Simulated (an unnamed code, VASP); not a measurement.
**Cross-check of Al36Ga12N49 (start site: N_i (6-fold void)) between VASP and the unnamed code**

One calculation is typed for both programs; each brings its own data sets. How far apart do they land? The cell is taken from a series of runs on this material, whose earlier steps may have relaxed, scaled, displaced or heated it; both programs get it as it stands.

Main program and level: unnamed code; plane waves, with VASP 6.6.1 beside it; r2SCAN.

## 1. Set-up

The cell holds 97 atoms: 36 Al, 12 Ga and 49 N. Cell: a = 10.087 Å, b = 9.390 Å, c = 10.836 Å, α = 90.0°, β = 90.0°, γ = 90.0°. It derives from Al3GaN4 (Al3GaN4 (Pm)). Nearest the centre at fractional (0.409, 0.288, 0.022): N97 at 0.26 Å, Al1 at 1.79 Å, Al23 at 1.82 Å, Al27 at 1.83 Å, N55 at 2.19 Å, N74 at 2.20 Å, Al29 at 2.20 Å, N60 at 2.20 Å. The cell carries charge −3.

## 2. The unnamed code: single point, r2SCAN

The unnamed code runs on its default PAW (the set named soft_2) files.

A single point takes one fixed geometry, so differences don't come from the geometry; what else differs is listed under the comparison.

Input file input.yaml:

```yaml
crystal:
  checkpoint: "../qm3_M2.relax.run"
  host: checkpoint
total_charge: -3
basis:
  ecutwfc: 500
  xc_grid: 2
hamiltonian:
  xc: r2scan
kpoints:
  mp_grid: { grid: [1, 1, 1], shift: [0.25, 0.25, 0.25] }
magnetization:
  spin_polarized: true
  initial_magnetization: 2
  spin_locking: { lock_magnetization: hard }
scf:
  occupations: { method: fermi_dirac, width: 0.01 }
  max_iter: 100
output:
  forces: true
  eigenvalues: true
  charged_corrections:
    epsilon: [4.99, 4.79, 4.8]
    static_epsilon: [9.98, 8.63, 8.67]
    defect_position: [0.408744, 0.288057, 0.022429]
  eigenstates: { localisation: true }
  populations: true
  efg: {}
  band_densities: [{ bands: [v1, v1] }, { bands: [c1, c1] }]
  write_density: true
  write_potential: true
  volumetric_format: npy
  elf: true
checkpoint:
  write: "../qm3_M2.r2scan.run"
  compress: false
  write_wavefunctions: false
  write_every: 100000
```

Run with:

```sh
$ dft run input.yaml --threads 4 --pin off --max-ram 14131MiB --backend cpu --events-out ev --progress --plain --runs-dir out
```

Numbers of over 12 decimals in the logs are rounded to 6 here.

The program printed:

```text
Warning: This run holds its total moment fixed (magnetization.spin_locking.lock_magnetization: hard) and mixes its density by anderson or broyden (scf.mixing.algorithm, typed or taken by auto). Slabs with a fixed moment have converged under broyden above another state at the same moment, at the default mixing steps and at smaller ones, and under scf.lower_state_search: standard, light or off a state that such a mixer [...]
crystal.checkpoint: the structure is that of <dir>, a `relax` run, at its step 9: its result, under pbesol at a charge of -3 e; 97 atoms read, 2 with a starting moment; this deck's functional is r2scan; this run starts in the magnetic order that was found there; no density is read with it (checkpoint.read); crystal.structure_sha256 for this input is
Engine: dft, x86_64-unknown-linux-gnu
Pseudopotentials: kind: paw
Pseudopotential: Al, paw, valence charge 3, recommended cutoff 500 eV (meta_gga), Al.paw
Pseudopotential: Ga, paw, valence charge 13, recommended cutoff 500 eV (meta_gga), Ga.paw
Pseudopotential: N, paw, valence charge 5, recommended cutoff 500 eV (meta_gga), N.paw
Functional definition: r2SCAN
  parameter k0 = 0.174
  parameter k1 = 0.065
  parameter a1 = 4.9479
  exchange = r2scan_x(k0 = k0, k1 = k1, a1 = a1)
  correlation = r2scan_c
Crystal: 97 atoms, lattice volume = 1026.364 Å³
Basis set: ecut = 500 eV, 25977 PW (Γ), exchange–correlation on 150×144×160 points (8 copies of the dense FFT grid, shifted against one another)
Bands: 354, of which v1, the nominal top of the filled ones, is band 256 counted from 1 (255 counted from 0)
Symmetry: 1 space group operations
Space group: P1 (ITA 1), of the structure as read, at distance tolerance 1.0e-4 Å
Magnetic group: BNS 1.1 (UNI 1), of the structure as read, at distance tolerance 1.0e-4 Å
k-points: 1
Non-local potential: Al, projectors of the file, l = 0: 2, l = 1: 2, l = 2: 1
Non-local potential: Ga, projectors of the file, l = 0: 2, l = 1: 2, l = 2: 3, l = 3: 1
Non-local potential: N, projectors of the file, l = 0: 2, l = 1: 2, l = 2: 1
PAW form: soft (Blöchl's): semilocal exchange-correlation on the pseudo side does not see the compensation charge
PAW frozen core: Al, regenerated for the run's functional (the file was generated under x = pbe(κ = 0.804, μ = 0.219515), c = pbe(β = 0.066725))
PAW frozen core: Ga, regenerated for the run's functional (the file was generated under x = pbe(κ = 0.804, μ = 0.219515), c = pbe(β = 0.066725))
PAW frozen core: N, regenerated for the run's functional (the file was generated under x = pbe(κ = 0.804, μ = 0.219515), c = pbe(β = 0.066725))
PAW one-centre angular grid: Al, 302 points (default); XC on 160 Gauss nodes
PAW one-centre angular grid: Ga, 590 points (default); XC on 160 Gauss nodes
PAW one-centre angular grid: N, 302 points (default); XC on 160 Gauss nodes
Initial density: superposition of atomic densities (chi_scale 0.1, normalization cell, long waves kept (reshape's long-wave potential 0.20 eV rms))
Starting moments: Σ|m| = 2 μB on 2 of 97 sites
Initial wavefunctions: pseudopotential atomic-orbital guess
Functional: x = r2scan, c = r2scan; τ floored in thin density (d = 2e-4 eV/Å³)
SCF iter   1: F=—  HF=-83920.815581 eV  |F-HF|=—  |Δ(HF+E_count)|=         —  Δρ=6.13e-2 (↑6.04e-2 ↓6.13e-2)  dr2=1.71e2  dr2_τ=5.68e0  dr2_m=4.08e-1  M=2.000 μB ∫|m|=2.174 μB  β_m=1.20  ethr=3.10e-3  ⟨swp⟩=5.5  Hψ=2669  notcnv=0  defer=129
preconditioner: auto → Resta (q_TF=auto, 2.430 Å⁻¹)  ε∞=3.5  [insulator: Δε(μ)=1.026 eV  Ē_g=16.551 eV  σ=0.010 eV  W_gap=1.00  n_scr=252 (ndim 8)  ℏωp=26.2 eV  f_vac=0.000  D(μ)=0.00/eV (n_scr^D=0)  ε∞_Penn≈3.5]
spin=Collinear: Resta preconditioning applied to the charge; magnetization (m = ρ↑ − ρ↓) channel mixes plain (no charge-response kernel on spin).
SCF iter   2: F=—  HF=-83891.032789 eV  |F-HF|=—  |Δ(HF+E_count)|=    2.98e1  Δρ=3.40e-2 (↑3.40e-2 ↓3.39e-2)  dr2=5.14e1  dr2_τ=3.91e-1  dr2_m=4.61e-3  M=2.000 μB ∫|m|=2.235 μB  β_m=1.20  ethr=3.10e-3  ⟨swp⟩=3.0  Hψ=1345  notcnv=0  defer=187  κ⁻¹=1.0e0(r=1)
SCF iter   3: F=—  HF=-83886.714608 eV  |F-HF|=—  |Δ(HF+E_count)|=    4.32e0  Δρ=1.70e-2 (↑1.70e-2 ↓1.70e-2)  dr2=7.48e0  dr2_τ=6.98e-2  dr2_m=5.83e-3  M=2.000 μB ∫|m|=2.224 μB  β_m=1.20  ethr=3.10e-3  ⟨swp⟩=3.5  Hψ=1588  notcnv=0  defer=187  κ⁻¹=7.5e-2(r=2)
[...]
k-point 0 ↓: bands = [... 252 lower, 7.6263, 9.0116, 9.1962, 11.0184, 12.4920, 13.0231, 13.2729, 13.4451, ... 94 higher]
--- Löwdin populations: 97 sites ---
  site symbol       q [e]    m [muB]
     0     Al      1.8832    -0.0008
     1     Al      1.8624     0.0089
     2     Al      1.8776     0.0076
     3     Ga     12.2334     0.0225
     4      N      6.0186     0.0099
     5      N      6.0745     0.0088
     6      N      5.9599     0.0181
     7      N      6.0056     0.0144
     8     Al      1.8544     0.0044
     9     Al      1.8577     0.0066
    10     Al      1.8709     0.0085
    11     Ga     12.2526     0.0201
    12      N      6.0277     0.0063
    13      N      6.0870     0.0105
    14      N      5.9216     0.0198
    15      N      6.0305     0.0101
    16     Al      1.8683    -0.0010
    17     Al      1.8597     0.0081
    18     Al      1.8653     0.0058
    19     Ga     12.2493     0.0172
    20      N      6.0286     0.0070
    21      N      6.0913     0.0076
    22      N      5.9623     0.0164
    23      N      5.9930     0.0234
[...]
89     Al      1.8634     0.0065
    90     Al      1.8715     0.0065
    91     Ga     12.2421     0.0196
    92      N      5.9922     0.0111
    93      N      6.0873     0.0086
    94      N      5.9597     0.0164
    95      N      6.0240     0.0120
    96      N      5.9151     0.6658
  spilling = 0.006252 (of n_electrons = 512.000000)
--- Band densities, each state counted as filled ---
  window                                       electrons  max residual (eV)  cut levels
  bands: [v1, v1]                    1.000000 + 1.000000             1.2e-4           0
  bands: [c1, c1]                    1.000000 + 1.000000             2.0e-4           0
```

The job ended after 83 s (4 threads of Intel Xeon Platinum 8488C (Sapphire Rapids), shared host; peak memory 4.8 GiB).

## 3. VASP: single point, r2SCAN

The same cell, functional, mesh and smearing now go to VASP, with its own data sets.

Lines of VASP's logs that name or quote its potential files are left out.

Input file INCAR:

```
SYSTEM = Al36Ga12N49
PREC = Accurate
ENCUT = 580
EDIFF = 1E-06
NELM = 200
ISMEAR = -1
SIGMA = 0.01
LREAL = Auto
ALGO = Normal
METAGGA = R2SCAN
LASPH = .TRUE.
NELECT = 512
NBANDS = 328
ISPIN = 2
MAGMOM = -0 0 0 0 0 0 0 0 0 0 0 0 0 0 0 0 0 0 0 0 0 0 0 0 0 0 0 0 -0 0 0 0 0 0 0 0 0 0 0 0 0 0.01 0.01 0 0.01 0 0 0 0.01 0.01 0.01 0.01 0.01 0.01 0.02 0.01 0.01 0.01 0.01 0.02 0.01 0.01 0.08 0.01 0.01 0.01 0.01 0.01 0.01 0.01 0.02 0.01 0.01 0.17 0.01 0.02 0.01 0.01 0.01 0.01 0.01 0 0.01 0.01 0 0.01 0.01 0.01 0.01 0.01 0.02 0.01 0.01 0.01 0.01 0.01 0.47
LORBIT = 11
LWAVE = .FALSE.
LCHARG = .FALSE.
ISIF = 2
ISYM = 0
NUPDOWN = 2
GGA_COMPAT = .FALSE.
LMIXTAU = .TRUE.
NCORE = 2
```

Input file POSCAR:

```
Al36Ga12N49
1.0
   10.0869203595      0.0000000000      0.0002527838
    0.0000000000      9.3901567821      0.0000000000
   -0.0064481587      0.0000000000     10.8360190400
Al Ga N
36 12 49
Direct
    0.2703448399      0.1856729751      0.0744066659
    0.9979571639      0.1653286174      0.4184715491
[... 2 atom lines left out ...]
    0.0074093132      0.1645658898      0.9165969173
[... 1 atom line left out ...]
    0.2514921423      0.5005132405      0.0865872499
[... 1 atom line left out ...]
    0.0090463000      0.3343560241      0.1669852644
[... 1 atom line left out ...]
    0.0022494519      0.4990942557      0.9172200189
[... 1 atom line left out ...]
    0.2535322357      0.8393205815      0.0814329920
[... 5 atom lines left out ...]
    0.7585887719      0.1681033608      0.0828774015
    0.4998300775      0.1672859726      0.4153125583
    0.5042020813      0.0012147711      0.1652591221
[... 1 atom line left out ...]
    0.4921058909      0.1704575337      0.9140045846
[... 1 atom line left out ...]
    0.7559564759      0.5019307856      0.0851577176
[... 1 atom line left out ...]
    0.4934348762      0.3400052988      0.1644739184
[... 1 atom line left out ...]
    0.4956042335      0.4743263052      0.9293239429
    0.5024251318      0.3325957463      0.6615359406
[... 2 atom lines left out ...]
    0.5033874388      0.6701042757      0.1660647233
[... 1 atom line left out ...]
    0.5008925084      0.8292218438      0.9172631427
[... 1 atom line left out ...]
    0.2522680829      0.0040060529      0.3285011833
    0.2411546020      0.9843045946      0.8229514370
    0.2412832035      0.3367808459      0.3491026813
    0.2496906881      0.3282906353      0.8314570482
[... 1 atom line left out ...]
    0.2477931333      0.6658883543      0.8321860820
[... 3 atom lines left out ...]
    0.7547371043      0.3308821527      0.8306618024
[... 3 atom lines left out ...]
    0.0697272258      0.1704928022      0.0817462503
    0.3124942410      0.1659029509      0.4227278716
    0.3161417962      0.0079631628      0.1583893843
[... 2 atom lines left out ...]
    0.2961174950      0.1469647894      0.8998727060
[... 2 atom lines left out ...]
    0.0617579311      0.5036206883      0.0833718091
[... 1 atom line left out ...]
    0.2940705456      0.3458566050      0.1879648388
    0.0544397391      0.3332442619      0.8306889661
[... 1 atom line left out ...]
    0.3038220219      0.5011004652      0.9178348528
    0.3126589595      0.3329881873      0.6604379860
[... 3 atom lines left out ...]
    0.3138491506      0.6716463134      0.1612344912
[... 2 atom lines left out ...]
    0.3130766886      0.8294170147      0.9184018673
[... 1 atom line left out ...]
    0.5557609960      0.9989167133      0.3340169476
    0.5761215938      0.1587979255      0.0886581339
[... 2 atom lines left out ...]
    0.5540638038      0.9979605391      0.8330713617
[... 1 atom line left out ...]
    0.8190182323      0.1649184987      0.9186383071
[... 1 atom line left out ...]
    0.5548208081      0.3344499732      0.3330599896
    0.5729940294      0.5106138022      0.0917016913
[... 1 atom line left out ...]
    0.8193753622      0.3346529941      0.1631418507
    0.5667095920      0.3292375587      0.8198055202
[... 1 atom line left out ...]
    0.8152961840      0.4979495119      0.9200430186
[... 2 atom lines left out ...]
    0.5633923152      0.8350211155      0.0837646808
[... 2 atom lines left out ...]
    0.5515520028      0.6574715182      0.8372627269
[... 3 atom lines left out ...]
    0.4220548652      0.3090142839      0.0129836690
```

Input file KPOINTS:

```
Points of the shifted mesh
1
Reciprocal
 0.2500000000  0.2500000000  0.2500000000 1
```

Potentials, in the order of the species: Al, Ga_d and N (PBE family, release 64).

Run with:

```sh
$ mpirun -np 8 vasp_std
```

The program printed:

```text
[banner, memory and clock lines left out]
running    8 mpi-ranks, on    1 nodes
[...]
|                                                                             |
|               ----> ADVICE to this user running VASP <----                  |
|                                                                             |
|     You enforced a specific xc type in the INCAR file but a different       |
|     [... a line on the potential file left out ...]
|     I HOPE YOU KNOW WHAT YOU ARE DOING!                                     |
|                                                                             |

 LDA part: xc-table for (None), standard interpolation
 POSCAR, INCAR and KPOINTS ok, starting setup
[...]
entering main loop
       N       E                     dE             d eps       ncg     rms          rms(c)
DAV:   1     0.778261382501E+04    0.77826E+04   -0.20458E+05  1312   0.220E+03
DAV:   2     0.128809623632E+04   -0.64945E+04   -0.60426E+04  1312   0.647E+02
DAV:   3    -0.886185076426E+03   -0.21743E+04   -0.20027E+04  1880   0.271E+02
DAV:   4    -0.113970094190E+04   -0.25352E+03   -0.24959E+03  1776   0.995E+01
DAV:   5    -0.115502392977E+04   -0.15323E+02   -0.15231E+02  2024   0.284E+01BRMIX: very serious problems
 the old and the new charge density differ
 old charge density:   509.00000 new  512.00000
    0.600E+01
DAV:   6    -0.977066907606E+03    0.17796E+03   -0.36168E+02  2184   0.571E+01    0.244E+01
DAV:   7    -0.934410587998E+03    0.42656E+02   -0.48562E+01  1520   0.167E+01    0.146E+01
DAV:   8    -0.973926675631E+03   -0.39516E+02   -0.17932E+01  1616   0.232E+01    0.628E+00
DAV:   9    -0.924616868666E+03    0.49310E+02   -0.10483E+01  1408   0.127E+01    0.237E+00
[...]
DAV:  22    -0.930637685266E+03   -0.16524E-04   -0.21340E-06  1048   0.179E-02    0.455E-03
DAV:  23    -0.930637705921E+03   -0.20655E-04   -0.10064E-05  1392   0.116E-02    0.195E-03
DAV:  24    -0.930637706533E+03   -0.61155E-06   -0.13683E-06   808   0.431E-03
   1 F= -.93063771E+03 E0= -.93063771E+03  d E =-.250847E-11  mag=     2.0000
```

From OUTCAR (step 3):

```text
  FREE ENERGIE OF THE ION-ELECTRON SYSTEM (eV)
  ---------------------------------------------------
  free  energy   TOTEN  =      -930.6377065330 eV

  energy  without entropy=     -930.6377065330  energy(sigma->0) =     -930.63770653

 magnetization (x)
# of ion       s       p       d       tot
------------------------------------------
    1       -0.000  -0.001   0.000  -0.002
    2        0.001   0.000   0.000   0.001
    3        0.002   0.001   0.000   0.002
    4        0.001  -0.000   0.000   0.001
    5        0.001  -0.000   0.000   0.001
    6        0.002   0.000   0.000   0.002
    7        0.001  -0.002   0.000  -0.001
    8        0.001   0.000   0.000   0.001
    9        0.001   0.000   0.000   0.001
   10        0.001   0.000   0.000   0.001
   11        0.001  -0.000   0.000   0.001
   12        0.001   0.000   0.000   0.001
   13        0.001  -0.000   0.000   0.001
[...]
--------------------------------------------------
tot          0.465   0.895   0.000   1.360
```

The run ends at a pressure of 7.23 GPa, with forces up to 0.19 eV/Å.

## 4. Differences

Known differences besides the potentials themselves: VASP starts from the moments at which the unnamed code ended; VASP keeps PBE cores, the unnamed code makes them for the functional; the cutoff is 500 eV in the unnamed code and 580 eV in VASP (PREC = Accurate, projectors in real space); site moments are counted in spheres of each program's own size. Total energies have different zeros and are not compared.

Both answers:

```csv
quantity,unnamed code,VASP,difference
"total moment, fixed by the input (μB)",2.00,2.00,0.00
moment on N97 (μB),0.47,0.47,0.00
moment on N74 (μB),0.17,0.17,+0.01
moment on N63 (μB),0.08,0.07,0.00
```

Forces on 10 of the 97 atoms, those with the largest forces and the largest differences (eV/Å; atoms numbered as in POSCAR):

```csv
atom,"unnamed code x, y, z","VASP x, y, z"
N60,"-0.021, 0.054, -0.069","0.011, 0.057, -0.166"
N63,"0.009, 0.016, 0.058","0.059, 0.006, 0.143"
N67,"0.038, -0.018, 0.092","0.093, -0.014, 0.169"
N71,"0.028, -0.007, 0.066","0.091, -0.001, 0.147"
N75,"0.054, -0.008, 0.079","0.105, -0.005, 0.157"
N83,"0.058, 0.007, 0.078","0.104, 0.004, 0.157"
N87,"0.052, 0.010, 0.070","0.098, 0.008, 0.149"
N91,"0.049, -0.004, 0.074","0.103, -0.003, 0.154"
N95,"0.059, 0.003, 0.077","0.103, 0.002, 0.149"
N97,"0.188, -0.032, 0.006","0.162, -0.020, 0.000"
```

The forces differ by 30 meV/Å r.m.s., which is 50.6 % of the r.m.s. force of 0.059 eV/Å (both taken over all components). The cell carries a charge of -3 e against a uniform background, so its pressure also hangs on how the neutralising background is counted, and in a defect's cell a gap may be the spacing between its levels.

## 5. What came out

- r.m.s. force difference (single point, r2SCAN): 30 meV/Å

The r.m.s. force difference is 30 meV/Å (single point, r2SCAN), beyond the 12 meV/Å picked in this series as the mark of a large difference. What causes the difference of the single point, r2SCAN pair stays open here. Such differences can come from data sets, numerical settings and the points named under the comparisons, not from the functional's error against experiment.

[Lines on the potential files, build, host, timing and source positions are cut from VASP's logs without a mark.]

[Logs are printed without paths, hosts, clocks, repeated set-up lines and the standing remarks that a program may print on its own settings, such as how far it seeks lower states.]

[Hosts, paths, dates, database ids (printed as entryN), source tags and the programs' standing remarks are cut or masked in the printed files.]

[VASP runs that did not converge can be left out without a line of their own.]
